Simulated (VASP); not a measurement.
# In2Bi (P6_3/mmc) in VASP: notebook, part 2 of 2

VASP 6.6.1. The steps go on from the part before.

## 4. Single point, BLYP+D3(BJ)

This run uses another cell than the first one, of 29.10 Å³/atom.

INCAR

```
SYSTEM = In2Bi
  AGGAC = 1.0
  AGGAX = 1.0
  ALDAC = 0.0
  ALDAX = 1.0
  ALGO = Normal
  EDIFF = 1E-6
  ENCUT = 520
  GGA = B5
  ISIF = 2
  ISMEAR = -1
  IVDW = 12
  LASPH = .TRUE.
  LCHARG = .TRUE.
  LELF = .TRUE.
  LREAL = .FALSE.
  LVHAR = .TRUE.
  LWAVE = .FALSE.
  NBANDS = 50
  NELM = 80
  PREC = Accurate
  SIGMA = 0.1
  VDW_A1 = 0.4298
  VDW_A2 = 4.2359
  VDW_S6 = 1.0
  VDW_S8 = 2.6996
```

KPOINTS

```
k-points
0
G
  6 6 5
  0 0 0
```

POSCAR

```
In2Bi
1.0
    5.5845666794      0.0000000000      0.0000000000
   -2.7922833397      4.8363766135      0.0000000000
    0.0000000000      0.0000000000      6.4643800655
In Bi
4 2
Direct
    0.0000000000      0.0000000000      0.0000000000
    0.0000000000      0.0000000000      0.5000000000
    0.3333333333      0.6666666667      0.7500000000
    0.6666666667      0.3333333333      0.2500000000
    0.3333333333      0.6666666667      0.2500000000
    0.6666666667      0.3333333333      0.7500000000
```

Potentials or basis: VASP PAW PBE potentials, release 64 (In_d, Bi_d).

The run is started by

```sh
$ cat potpaw_PBE.64/In_d/POTCAR potpaw_PBE.64/Bi_d/POTCAR > POTCAR
$ mpirun -np 1 vasp_std > vasp.out
```

OUTCAR:

```text
SYSTEM = In2Bi
   EDIFF = 1E-6
   ENCUT = 520
   GGA = B5
   ISIF = 2
   ISMEAR = -1
   IVDW = 12
   LASPH = .TRUE.
   LREAL = .FALSE.
   NELM = 80
   PREC = Accurate
 IVDW          = 12

 ion  position               nearest neighbor table
   1  0.000  0.000  0.000-   2 3.23   2 3.23   4 3.61   5 3.61   6 3.61   3 3.61   4 3.61   6 3.61
                             3 3.61   5 3.61   4 3.61   6 3.61   3 3.61   5 3.61
   2  0.000  0.000  0.500-   1 3.23   1 3.23   4 3.61   5 3.61   6 3.61   3 3.61   4 3.61   6 3.61
                             3 3.61   5 3.61   4 3.61   6 3.61   3 3.61   5 3.61
   3  0.333  0.667  0.750-   6 3.22   6 3.22   6 3.22   5 3.23   5 3.23   1 3.61   2 3.61   2 3.61
                             1 3.61   2 3.61   1 3.61
   4  0.667  0.333  0.250-   5 3.22   5 3.22   5 3.22   6 3.23   6 3.23   1 3.61   2 3.61   1 3.61
                             2 3.61   1 3.61   2 3.61
   5  0.333  0.667  0.250-   4 3.22   4 3.22   4 3.22   3 3.23   3 3.23   1 3.61   2 3.61   2 3.61
                             1 3.61   2 3.61   1 3.61
   6  0.667  0.333  0.750-   3 3.22   3 3.22   3 3.22   4 3.23   4 3.23   1 3.61   2 3.61   1 3.61
                             2 3.61   1 3.61   2 3.61

  LATTYP: Found a hexagonal cell.
 ALAT       =     5.5845666794
 C/A-ratio  =     1.1575437159

  Lattice vectors:

 A1 = (   5.5845666794,   0.0000000000,   0.0000000000)
 A2 = (  -2.7922833397,   4.8363766135,   0.0000000000)
 A3 = (   0.0000000000,   0.0000000000,   6.4643800655)

Analysis of symmetry for initial positions (statically):
=====================================================================
 Subroutine PRICEL returns:
 Original cell was already a primitive cell.

 Routine SETGRP: Setting up the symmetry group for a
 hexagonal supercell.

 Subroutine GETGRP returns: Found 24 space group operations
 (whereof 12 operations were pure point group operations)
 out of a pool of 24 trial point group operations.

The static configuration has the point symmetry D_3d.
 The point group associated with its full space group is D_6h.

Analysis of symmetry for dynamics (positions and initial velocities):
=====================================================================
 Subroutine PRICEL returns:
 Original cell was already a primitive cell.

 Routine SETGRP: Setting up the symmetry group for a
 hexagonal supercell.

 Subroutine GETGRP returns: Found 24 space group operations
 (whereof 12 operations were pure point group operations)
 out of a pool of 24 trial point group operations.

The dynamic configuration has the point symmetry D_3d.
 The point group associated with its full space group is D_6h.

 Subroutine INISYM returns: Found 24 space group operations
 (whereof 12 operations are pure point group operations),
 and found     1 'primitive' translations

----------------------------------------------------------------------------------------

                                     Primitive cell

  volume of cell :     174.5969

  direct lattice vectors                    reciprocal lattice vectors
     5.584566679  0.000000000  0.000000000     0.179064923  0.103383181  0.000000000
    -2.792283340  4.836376613  0.000000000     0.000000000  0.206766362  0.000000000
     0.000000000  0.000000000  6.464380066     0.000000000  0.000000000  0.154693875

  length of vectors
[... 47 lines left out ...]
  0.000000  0.000000  0.000000      1.000000
  0.166667  0.000000  0.000000      6.000000
  0.333333  0.000000  0.000000      6.000000
  0.500000  0.000000  0.000000      3.000000
  0.166667  0.166667  0.000000      6.000000
  0.333333  0.166667  0.000000     12.000000
[... 13 lines left out ...]
  0.333333  0.166667  0.400000     24.000000
  0.333333  0.333333  0.400000      4.000000
   k-points           NKPTS =     21   k-points in BZ     NKDIM =     21   number of bands    NBANDS=     50
   number of dos      NEDOS =    301   number of ions     NIONS =      6
   total plane-waves  NPLWV =  84672
   dimension x,y,z NGX =    42 NGY =   42 NGZ =   48
   dimension x,y,z NGXF=    84 NGYF=   84 NGZF=   96
   ions per type =               4   2
   NGX,Y,Z   is equivalent  to a cutoff of  12.50, 12.50, 12.34 a.u.
   NGXF,Y,Z  is equivalent  to a cutoff of  25.01, 25.01, 24.69 a.u.
 SYSTEM =  In2Bi
   PREC   = accura    normal or accurate (medium, high low for compatibility)
   ISTART =      0    job   : 0-new  1-cont  2-samecut
   ICHARG =      2    charge: 1-file 2-atom 10-const
   ISPIN  =      1    spin polarized calculation?
   LNONCOLLINEAR =      F non collinear calculations
   LSORBIT =      F    spin-orbit coupling
   LASPH  =      T    aspherical Exc in radial PAW
   ENCUT  =  520.0 eV  38.22 Ry    6.18 a.u.  10.38 10.38 12.02*2*pi/ulx,y,z
   NELM   =     80;   NELMIN=  2; NELMDL= -5     # of ELM steps
   EDIFF  = 0.1E-05   stopping-criterion for ELM
   LREAL  =      F    real-space projection
   EDIFFG = 0.1E-04   stopping-criterion for IOM
   NSW    =      0    number of steps for IOM
   IBRION =     -1    ionic relax: 0-MD 1-quasi-New 2-CG
   NFREE  =      0    steps in history (QN), initial steepest desc. (CG)
   ISIF   =      2    stress and relaxation
   ISYM   =      2    0-nonsym 1-usesym 2-fastsym
   POTIM  = 0.5000    time-step for ionic-motion
   TEBEG  =    0.0;   TEEND  =   0.0 temperature during run
   PSTRESS=    0.0 pullay stress
   NELECT =      82.0000    total number of electrons
   NUPDOWN=      -1.0000    fix difference up-down
   EMIN   =  10.00;   EMAX   =-10.00  energy-range for DOS
   EFERMI =   0.00;   METHOD = LEGACY
   ISMEAR =    -1;   SIGMA  =   0.10  broadening in eV -4-tet -1-fermi 0-gaus
   EFERMI_NEDOS =   21; number of points for ismear=-14 and -15
   IALGO  =     38    algorithm
   IMIX   =      4    mixing-type and parameters
     AMIX     =   0.40;   BMIX     =  1.00
     AMIX_MAG =   1.60;   BMIX_MAG =  1.00
  volume/ion in A,a.u.               =      29.10       196.37
  Fermi-wavevector in a.u.,A,eV,Ry     =   1.272528  2.404729 22.032283  1.619327
  Thomas-Fermi vector in A             =   2.405401
   LORBIT       =      0    0 simple, 1 ext, 2 COOP (PROOUT), +10 PAW based schemes
   GGA     = B5    functional components
   LHFCALC =     F    Hartree Fock is set to
   AEXX    =    0.0000 exact exchange contribution
   IVDW    =    12    specifies the selected vdW correction
   LEPSILON=     F    determine dielectric tensor
   LRPA    =     F    only Hartree local field effects (RPA)
 non-spin polarized calculation
  energy-cutoff  :      520.00
  volume of cell :      174.60
 maximum number of plane-waves:      4740
 NGX is ok and might be reduce to    42
   NGX = 21   NGY = 21   NGZ = 25

 number of electron      81.9999958 magnetization

 Free energy of the ion-electron system (eV)
  ---------------------------------------------------
  ext. energy  EPLUGINS =         0.00000000
  ---------------------------------------------------
  free energy    TOTEN  =       -13.50511177 eV

  energy without entropy =      -13.38783979  energy(sigma->0) =      -13.44647578

 E-fermi :   7.5537     XC(G=0):  -9.4277

 val. band max:        7.5194046473   @ k =   0.1667   0.0000   0.2000
 cond. band min:       7.5993594005   @ k =   0.5000   0.0000   0.2000
 fundamental gap:      0.0799547532
 Fermi energy:         7.5536521180

 k-point     1 :       0.0000    0.0000    0.0000
  band No.  band energies     occupation
      1     -14.9599      2.00000
      2     -14.9599      2.00000
      3     -14.9595      2.00000
      4     -14.9595      2.00000
      5     -14.9588      2.00000
      6     -14.9555      2.00000
[... 1102 lines left out ...]
     49      12.5807      0.00000
     50      12.5809      0.00000

------------------------ aborting loop because EDIFF is reached ----------------------------------------

 Edisp (eV)   -5.44795

 E8    (eV) :    -4.2436

  FORCE on cell =-STRESS in cart. coord.  units (eV):
  Direction    XX          YY          ZZ          XY          YZ          ZX
  --------------------------------------------------------------------------------------
  -------------------------------------------------------------------------------------
  Total       0.05149     0.05149     0.08105     0.00000     0.00000     0.00000
  in kB       0.47247     0.47247     0.74373     0.00000     0.00000     0.00000
  external pressure =        0.56 kB  Pullay stress =        0.00 kB

 VOLUME and BASIS-vectors are now :
 -----------------------------------------------------------------------------
  energy-cutoff  :      520.00
  volume of cell :      174.60
      direct lattice vectors                 reciprocal lattice vectors
     5.584566679  0.000000000  0.000000000     0.179064923  0.103383181  0.000000000
    -2.792283340  4.836376613  0.000000000     0.000000000  0.206766362  0.000000000
     0.000000000  0.000000000  6.464380066     0.000000000  0.000000000  0.154693875

 POSITION                                       TOTAL-FORCE (eV/Angst)
 -----------------------------------------------------------------------------------
      0.00000      0.00000      0.00000        -0.000000      0.000000      0.000000
      0.00000      0.00000      3.23219        -0.000000      0.000000      0.000000
     -0.00000      3.22425      4.84829         0.000000      0.000000     -0.000000
      2.79228      1.61213      1.61610        -0.000000     -0.000000     -0.000000
     -0.00000      3.22425      1.61610         0.000000      0.000000      0.000000
      2.79228      1.61213      4.84829         0.000000      0.000000      0.000000
 -----------------------------------------------------------------------------------
    total drift:                               -0.000000      0.000000     -0.000000

  FREE ENERGIE OF THE ION-ELECTRON SYSTEM (eV)
  ---------------------------------------------------
  free  energy   TOTEN  =       -18.9530662652 eV

  energy  without entropy=      -18.8357942863  energy(sigma->0) =      -18.89443028
```

Run time: 5.6 min. Hardware: 1 thread of Intel Xeon 8259CL, shared host; peak memory 0.36 GiB.

What came out:

| Item | Value |
| --- | --- |
| Free energy | -18.9531 eV |
| Pressure | 0.1 GPa |
| Band gap on the k mesh | zero (bands 41 and 42 overlap by 1.92 eV) |
| Dispersion energy per atom | -0.908 eV |

Caveat: the PAW data sets were made with another functional, which shifts forces and pressure a little; spin-orbit coupling is left out, which moves the levels of the heavy elements.

## 5. Overview

| level | potentials or basis | cell | gap on the mesh (eV) | pressure (GPa) |
| --- | --- | --- | --- | --- |
| PBEsol+D3(BJ) | VASP PAW PBE potentials, release 64 (In_d, Bi_d) | a = 5.408, b = 5.408, c = 6.275 Å, angles 90.0, 90.0, 120.0°, 6 atoms | none | -0.1 |
| LDA | VASP PAW LDA potentials, release 64 (In_d, Bi_d) | a = 5.454, b = 5.454, c = 6.297 Å, angles 90.0, 90.0, 120.0°, 6 atoms | none | 0.0 |
| BLYP+D3(BJ) | VASP PAW PBE potentials, release 64 (In_d, Bi_d) | a = 5.585, b = 5.585, c = 6.464 Å, angles 90.0, 90.0, 120.0°, 6 atoms | none | 0.1 |

Alike in all rows: task single point; no spin polarisation; k mesh 6 × 6 × 5; cutoff (eV) 520; smearing fermi-dirac 0.1 eV.

Caveats: spin-orbit coupling is left out, which moves the levels of the heavy elements; the PAW data sets were made with another functional, which shifts forces and pressure a little (at least some runs).

Absolute energies hang on the potentials; compare differences alone.

The gap in the log of VASP goes by the Fermi energy; the results here count the filled bands.